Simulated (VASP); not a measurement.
# CoOs (P-6m2) in VASP: a series of runs

The runs below take CoOs through single point, with PBEsol.

Everything below comes from runs of VASP 6.6.1. Logs are shortened: lines on timing, memory, paths and dates and some standing lists are left out, and cuts for length are marked.

## (1) The cell of the first run

Symmetry: P-6m2, No. 187, hexagonal system. The conventional cell has a = 2.326 Å, b = 2.326 Å, c = 3.584 Å, α = 90.00°, β = 90.00°, γ = 120.00°. Co (site symmetry -6m2) has 6 Os at 2.24 Å and 6 Co at 2.33 Å within 3.0 Å. Os (site symmetry -6m2) has 6 Co at 2.24 Å and 6 Os at 2.33 Å within 3.0 Å.

## (2) Single point, PBEsol (8.39 Å³/atom)

File INCAR:

```
PREC = Accurate ; ENCUT = 520
EDIFF = 1E-7 ; ISMEAR = -1
SIGMA = 0.1 ; LREAL = False
LASPH = True ; NELM = 80
ALGO = Normal ; ISIF = 2
LWAVE = False ; LCHARG = False
GGA = PS ; NBANDS = 16
```

File KPOINTS:

```
regular mesh
0
Gamma
  14 14 8
```

File POSCAR:

```
CoOs
1.0
    2.3257680239      0.0000000000      0.0000000000
   -1.1628840119      2.0141741920      0.0000000000
    0.0000000000      0.0000000000      3.5841164506
Co Os
1 1
Direct
    0.6666666667      0.3333333333      0.5000000000
    0.3333333333      0.6666666667      0.0000000000
```

Potentials or basis: VASP PAW PBE potentials, release 64 (Co, Os).

Command:

```
cat potpaw_PBE.64/Co/POTCAR potpaw_PBE.64/Os/POTCAR > POTCAR
mpirun -np 1 vasp_std > vasp.out
```

OUTCAR:

```text
PREC = Accurate
   ENCUT = 520
   EDIFF = 1E-7
   ISMEAR = -1
   LREAL = False
   LASPH = True
   NELM = 80
   ISIF = 2
   GGA = PS

 ion  position               nearest neighbor table
   1  0.667  0.333  0.500-   2 2.24   2 2.24   2 2.24   2 2.24   2 2.24   2 2.24   2 3.23   2 3.23
                             2 3.23   2 3.23   2 3.23   2 3.23
   2  0.333  0.667  0.000-   1 2.24   1 2.24   1 2.24   1 2.24   1 2.24   1 2.24   1 3.23   1 3.23
                             1 3.23   1 3.23   1 3.23   1 3.23

  LATTYP: Found a hexagonal cell.
 ALAT       =     2.3257680239
 C/A-ratio  =     1.5410464044

  Lattice vectors:

 A1 = (   2.3257680239,   0.0000000000,   0.0000000000)
 A2 = (  -1.1628840119,   2.0141741920,   0.0000000000)
 A3 = (   0.0000000000,   0.0000000000,   3.5841164506)

Analysis of symmetry for initial positions (statically):
=====================================================================
 Subroutine PRICEL returns:
 Original cell was already a primitive cell.

 Routine SETGRP: Setting up the symmetry group for a
 hexagonal supercell.

 Subroutine GETGRP returns: Found 12 space group operations
 (whereof 12 operations were pure point group operations)
 out of a pool of 24 trial point group operations.

The static configuration has the point symmetry D_3h.

Analysis of symmetry for dynamics (positions and initial velocities):
=====================================================================
 Subroutine PRICEL returns:
 Original cell was already a primitive cell.

 Routine SETGRP: Setting up the symmetry group for a
 hexagonal supercell.

 Subroutine GETGRP returns: Found 12 space group operations
 (whereof 12 operations were pure point group operations)
 out of a pool of 24 trial point group operations.

The dynamic configuration has the point symmetry D_3h.

 Subroutine INISYM returns: Found 12 space group operations
 (whereof 12 operations are pure point group operations),
 and found     1 'primitive' translations

----------------------------------------------------------------------------------------

                                     Primitive cell

  volume of cell :      16.7898

  direct lattice vectors                    reciprocal lattice vectors
     2.325768024  0.000000000  0.000000000     0.429965495  0.248240694  0.000000000
    -1.162884012  2.014174192  0.000000000     0.000000000  0.496481389  0.000000000
     0.000000000  0.000000000  3.584116451     0.000000000  0.000000000  0.279008792

  length of vectors
     2.325768024  2.325768024  3.584116451     0.496481389  0.496481389  0.279008792

  position of ions in fractional coordinates (direct lattice)
     0.666666667  0.333333333  0.500000000
     0.333333333  0.666666667  0.000000000

  ion indices of the primitive-cell ions
   primitive index   ion index
                 1           1
                 2           2

----------------------------------------------------------------------------------------

 KPOINTS: regular mesh

Automatic generation of k-mesh.
 Grid dimensions read from file:
 generate k-points for:   14   14    8

 Generating k-lattice:

  Cartesian coordinates                     Fractional coordinates (reciprocal lattice)
     0.030711821  0.017731478  0.000000000     0.071428571  0.000000000  0.000000000
     0.000000000  0.035462956  0.000000000     0.000000000  0.071428571  0.000000000
     0.000000000  0.000000000  0.034876099     0.000000000  0.000000000  0.125000000

  Length of vectors
     0.035462956  0.035462956  0.034876099

  Shift w.r.t. Gamma in fractional coordinates (k-lattice)
     0.000000000  0.000000000  0.000000000

 Subroutine IBZKPT returns following result:
 ===========================================

 Found    120 irreducible k-points:

 Following reciprocal coordinates:
            Coordinates               Weight
  0.000000  0.000000  0.000000      1.000000
  0.071429 -0.000000  0.000000      6.000000
  0.142857 -0.000000  0.000000      6.000000
  0.214286 -0.000000  0.000000      6.000000
  0.285714 -0.000000  0.000000      6.000000
  0.357143 -0.000000  0.000000      6.000000
[... 16 lines left out ...]
  0.285714  0.285714  0.000000      6.000000
  0.357143  0.285714  0.000000      6.000000
 [... further k-points ...]
   k-points           NKPTS =    120   k-points in BZ     NKDIM =    120   number of bands    NBANDS=     16
   number of dos      NEDOS =    301   number of ions     NIONS =      2
   total plane-waves  NPLWV =   9072
   dimension x,y,z NGX =    18 NGY =   18 NGZ =   28
   dimension x,y,z NGXF=    36 NGYF=   36 NGZF=   56
   ions per type =               1   1
   NGX,Y,Z   is equivalent  to a cutoff of  12.87, 12.87, 12.99 a.u.
   NGXF,Y,Z  is equivalent  to a cutoff of  25.73, 25.73, 25.98 a.u.
 SYSTEM =  unknown system
   PREC   = accura    normal or accurate (medium, high low for compatibility)
   ISTART =      0    job   : 0-new  1-cont  2-samecut
   ICHARG =      2    charge: 1-file 2-atom 10-const
   ISPIN  =      1    spin polarized calculation?
   LNONCOLLINEAR =      F non collinear calculations
   LSORBIT =      F    spin-orbit coupling
   LASPH  =      T    aspherical Exc in radial PAW
   ENCUT  =  520.0 eV  38.22 Ry    6.18 a.u.   4.32  4.32  6.66*2*pi/ulx,y,z
   NELM   =     80;   NELMIN=  2; NELMDL= -5     # of ELM steps
   EDIFF  = 0.1E-06   stopping-criterion for ELM
   LREAL  =      F    real-space projection
   EDIFFG = 0.1E-05   stopping-criterion for IOM
   NSW    =      0    number of steps for IOM
   IBRION =     -1    ionic relax: 0-MD 1-quasi-New 2-CG
   NFREE  =      0    steps in history (QN), initial steepest desc. (CG)
   ISIF   =      2    stress and relaxation
   ISYM   =      2    0-nonsym 1-usesym 2-fastsym
   POTIM  = 0.5000    time-step for ionic-motion
   TEBEG  =    0.0;   TEEND  =   0.0 temperature during run
   PSTRESS=    0.0 pullay stress
   NELECT =      17.0000    total number of electrons
   NUPDOWN=      -1.0000    fix difference up-down
   EMIN   =  10.00;   EMAX   =-10.00  energy-range for DOS
   EFERMI =   0.00;   METHOD = LEGACY
   ISMEAR =    -1;   SIGMA  =   0.10  broadening in eV -4-tet -1-fermi 0-gaus
   EFERMI_NEDOS =   21; number of points for ismear=-14 and -15
   IALGO  =     38    algorithm
   IMIX   =      4    mixing-type and parameters
     AMIX     =   0.40;   BMIX     =  1.00
     AMIX_MAG =   1.60;   BMIX_MAG =  1.00
  volume/ion in A,a.u.               =       8.39        56.65
  Fermi-wavevector in a.u.,A,eV,Ry     =   1.643902  3.106525 36.768578  2.702414
  Thomas-Fermi vector in A             =   2.733958
   LORBIT       =      0    0 simple, 1 ext, 2 COOP (PROOUT), +10 PAW based schemes
   GGA     = PS    functional components
   LHFCALC =     F    Hartree Fock is set to
   AEXX    =    0.0000 exact exchange contribution
   IVDW    =     0    specifies the selected vdW correction
   LEPSILON=     F    determine dielectric tensor
   LRPA    =     F    only Hartree local field effects (RPA)
 non-spin polarized calculation
  energy-cutoff  :      520.00
  volume of cell :       16.79
 maximum number of plane-waves:       482
 NGX is ok and might be reduce to    18
   NGX =  9   NGY =  9   NGZ = 13

 number of electron      16.9999996 magnetization

 Free energy of the ion-electron system (eV)
  ---------------------------------------------------
  ext. energy  EPLUGINS =         0.00000000
  ---------------------------------------------------
  free energy    TOTEN  =       -14.52934818 eV

  energy without entropy =      -14.47756805  energy(sigma->0) =      -14.50345812

 E-fermi :  16.9060     XC(G=0): -16.2850

 val. band max:       16.9038287445   @ k =   0.5000  -0.0000   0.5000
 cond. band min:      16.9077433235   @ k =   0.2857   0.2857   0.1250
 fundamental gap:      0.0039145790
 Fermi energy:        16.9060122609

 k-point     1 :       0.0000    0.0000    0.0000
  band No.  band energies     occupation
      1       3.3489      2.00000
      2       6.3048      2.00000
      3      12.0019      2.00000
      4      12.0019      2.00000
      5      13.3294      2.00000
      6      14.0462      2.00000
[... 8 lines left out ...]
     15      39.6196      0.00000
     16      41.6641      0.00000

 k-point     2 :       0.0714   -0.0000    0.0000
  band No.  band energies     occupation
      1       3.6903      2.00000
      2       6.5367      2.00000
      3      11.5076      2.00000
      4      12.3313      2.00000
      5      13.6176      2.00000
      6      13.8972      2.00000
[... 8 lines left out ...]
     15      39.8751      0.00000
     16      40.9188      0.00000

 k-point     3 :       0.1429   -0.0000    0.0000
  band No.  band energies     occupation
      1       4.5913      2.00000
      2       7.1417      2.00000
      3      10.6758      2.00000
      4      12.8078      2.00000
      5      13.2673      2.00000
      6      13.6160      2.00000
[... 8 lines left out ...]
     15      38.8623      0.00000
     16      39.4219      0.00000

 k-point     4 :       0.2143   -0.0000    0.0000
  band No.  band energies     occupation
      1       5.6833      2.00000
      2       7.6053      2.00000
      3      10.4967      2.00000
      4      11.0876      2.00000
      5      13.1302      2.00000
      6      13.3999      2.00000
[... 8 lines left out ...]
     15      37.6654      0.00000
     16      39.1359      0.00000
[... 324 lines left out ...]
 k-point    22 :       0.3571    0.2143    0.0000
  band No.  band energies     occupation
      1       7.5665      2.00000
      2       8.0459      2.00000
      3       9.6557      2.00000
      4      11.0436      2.00000
      5      11.6035      2.00000
      6      13.4379      2.00000
[... 8 lines left out ...]
     15      34.6223      0.00000
     16      37.8362      0.00000

 k-point    23 :       0.2857    0.2857    0.0000
  band No.  band energies     occupation
      1       7.6547      2.00000
      2       9.1464      2.00000
      3       9.7580      2.00000
      4      10.8060      2.00000
      5      10.8650      2.00000
      6      13.3979      2.00000
[... 8 lines left out ...]
     15      35.3923      0.00000
     16      37.5000      0.00000

 k-point    24 :       0.3571    0.2857    0.0000
  band No.  band energies     occupation
      1       7.5871      2.00000
      2       9.4588      2.00000
      3       9.8288      2.00000
      4      10.7358      2.00000
      5      10.8911      2.00000
      6      13.3140      2.00000
[... 8 lines left out ...]
     15      37.0936      0.00000
     16      37.6784      0.00000

 [... further k-points ...]

------------------------ aborting loop because EDIFF is reached ----------------------------------------

  FORCE on cell =-STRESS in cart. coord.  units (eV):
  Direction    XX          YY          ZZ          XY          YZ          ZX
  --------------------------------------------------------------------------------------
  -------------------------------------------------------------------------------------
  Total       33.2964556     33.2964556     31.8556784      0.0000000     -0.0000000      0.0000000
  in kB     3177.3353415   3177.3353415   3039.8482711      0.0000001     -0.0000000      0.0000000
  external PRESSURE =    3131.5063180 kB  Pullay stress =       0.0000000 kB

 VOLUME and BASIS-vectors are now :
 -----------------------------------------------------------------------------
  energy-cutoff  :      520.00
  volume of cell :       16.79
      direct lattice vectors                 reciprocal lattice vectors
     2.325768024  0.000000000  0.000000000     0.429965495  0.248240694  0.000000000
    -1.162884012  2.014174192  0.000000000     0.000000000  0.496481389  0.000000000
     0.000000000  0.000000000  3.584116451     0.000000000  0.000000000  0.279008792

 POSITION                                       TOTAL-FORCE (eV/Angst)
 -----------------------------------------------------------------------------------
      1.16288      0.67139      1.79206         0.000000      0.000000      0.000000
     -0.00000      1.34278      0.00000        -0.000000     -0.000000      0.000000
 -----------------------------------------------------------------------------------
    total drift:                                0.000000     -0.000000      0.000000

  FREE ENERGIE OF THE ION-ELECTRON SYSTEM (eV)
  ---------------------------------------------------
  free  energy   TOTEN  =       -14.5293481835 eV

  energy  without entropy=      -14.4775680516  energy(sigma->0) =      -14.50345812
```

It took 37 s on 1 thread of Intel Xeon Platinum 8488C (Sapphire Rapids), shared host; peak memory 0.16 GiB.

What came out:

```
Free energy            : -14.5293 eV
Pressure               : 313.2 GPa
Band gap on the k mesh : zero (an odd number of electrons rules out a gap without spin polarisation)
```

Stress tensor (GPa, compression positive):
```
317.73   0.00   0.00
  0.00 317.73   0.00
  0.00   0.00 303.98
```

Caveat: the cell stands under pressure; the PAW data sets were made with another functional, which shifts forces and pressure a little; spin-orbit coupling is left out, which moves the levels of the heavy elements; the run has no spin polarisation.

## (3) Single point, PBEsol (9.41 Å³/atom)

This run uses another cell than the first one, of 9.41 Å³/atom.

File INCAR:

```
SYSTEM = CoOs
  PREC = Accurate
  ENCUT = 520
  EDIFF = 1E-7
  ISMEAR = -1
  SIGMA = 0.1
  LREAL = .False.
  LASPH = .True.
  NELM = 80
  ALGO = Normal
  ISIF = 2
  LWAVE = .False.
  LCHARG = .True.
  GGA = PS
  LELF = .True.
  LVHAR = .True.
  NBANDS = 16
```

File KPOINTS:

```
regular mesh
0
Gamma
  14 14 8
  0 0 0
```

File POSCAR:

```
CoOs
1.0
    2.4161783581      0.0000000000      0.0000000000
   -1.2080891790      2.0924718382      0.0000000000
    0.0000000000      0.0000000000      3.7234429711
Co Os
1 1
Direct
    0.6666666667      0.3333333333      0.5000000000
    0.3333333333      0.6666666667      0.0000000000
```

Potentials or basis: VASP PAW PBE potentials, release 64 (Co, Os).

Command:

```
cat potpaw_PBE.64/Co/POTCAR potpaw_PBE.64/Os/POTCAR > POTCAR
mpirun -np 1 vasp_std > vasp.out
```

Run time: 47 s. Hardware: 1 thread of Intel Xeon Platinum 8488C (Sapphire Rapids), shared host; peak memory 0.16 GiB.

It converged, with:

```
Free energy            : -17.4989 eV
Pressure               : 166.9 GPa
Band gap on the k mesh : zero (an odd number of electrons rules out a gap without spin polarisation)
```

Stress tensor (GPa, compression positive):
```
169.50   0.00   0.00
  0.00 169.50   0.00
  0.00   0.00 161.67
```

Levels at points of the mesh, in eV from the Fermi level:
| k point | band 5 | band 6 | band 7 | band 8 | band 9 | band 10 | band 11 | band 12 |
| --- | --- | --- | --- | --- | --- | --- | --- | --- |
| (0.00, 0.00, 0.00) | -2.98 | -2.37 | -2.37 | -2.32 | -2.32 | 0.47 | 1.83 | 1.83 |
| (0.50, 0.00, 0.00) | -3.49 | -2.79 | -2.19 | -0.12 | 2.20 | 3.21 | 4.73 | 8.54 |
| (0.00, 0.00, 0.50) | -4.68 | -3.43 | -3.16 | -3.16 | -0.61 | -0.61 | 1.78 | 1.78 |
| (0.50, 0.00, 0.50) | -2.11 | -1.33 | -1.19 | 0.02 | 0.66 | 2.03 | 3.99 | 4.76 |

Caveat: the cell stands under pressure; the PAW data sets were made with another functional, which shifts forces and pressure a little; spin-orbit coupling is left out, which moves the levels of the heavy elements; the run has no spin polarisation. Spin polarisation is off, so any magnetic state and its effect on volume and gap are missing.

(Continued in part 2 of 2.)
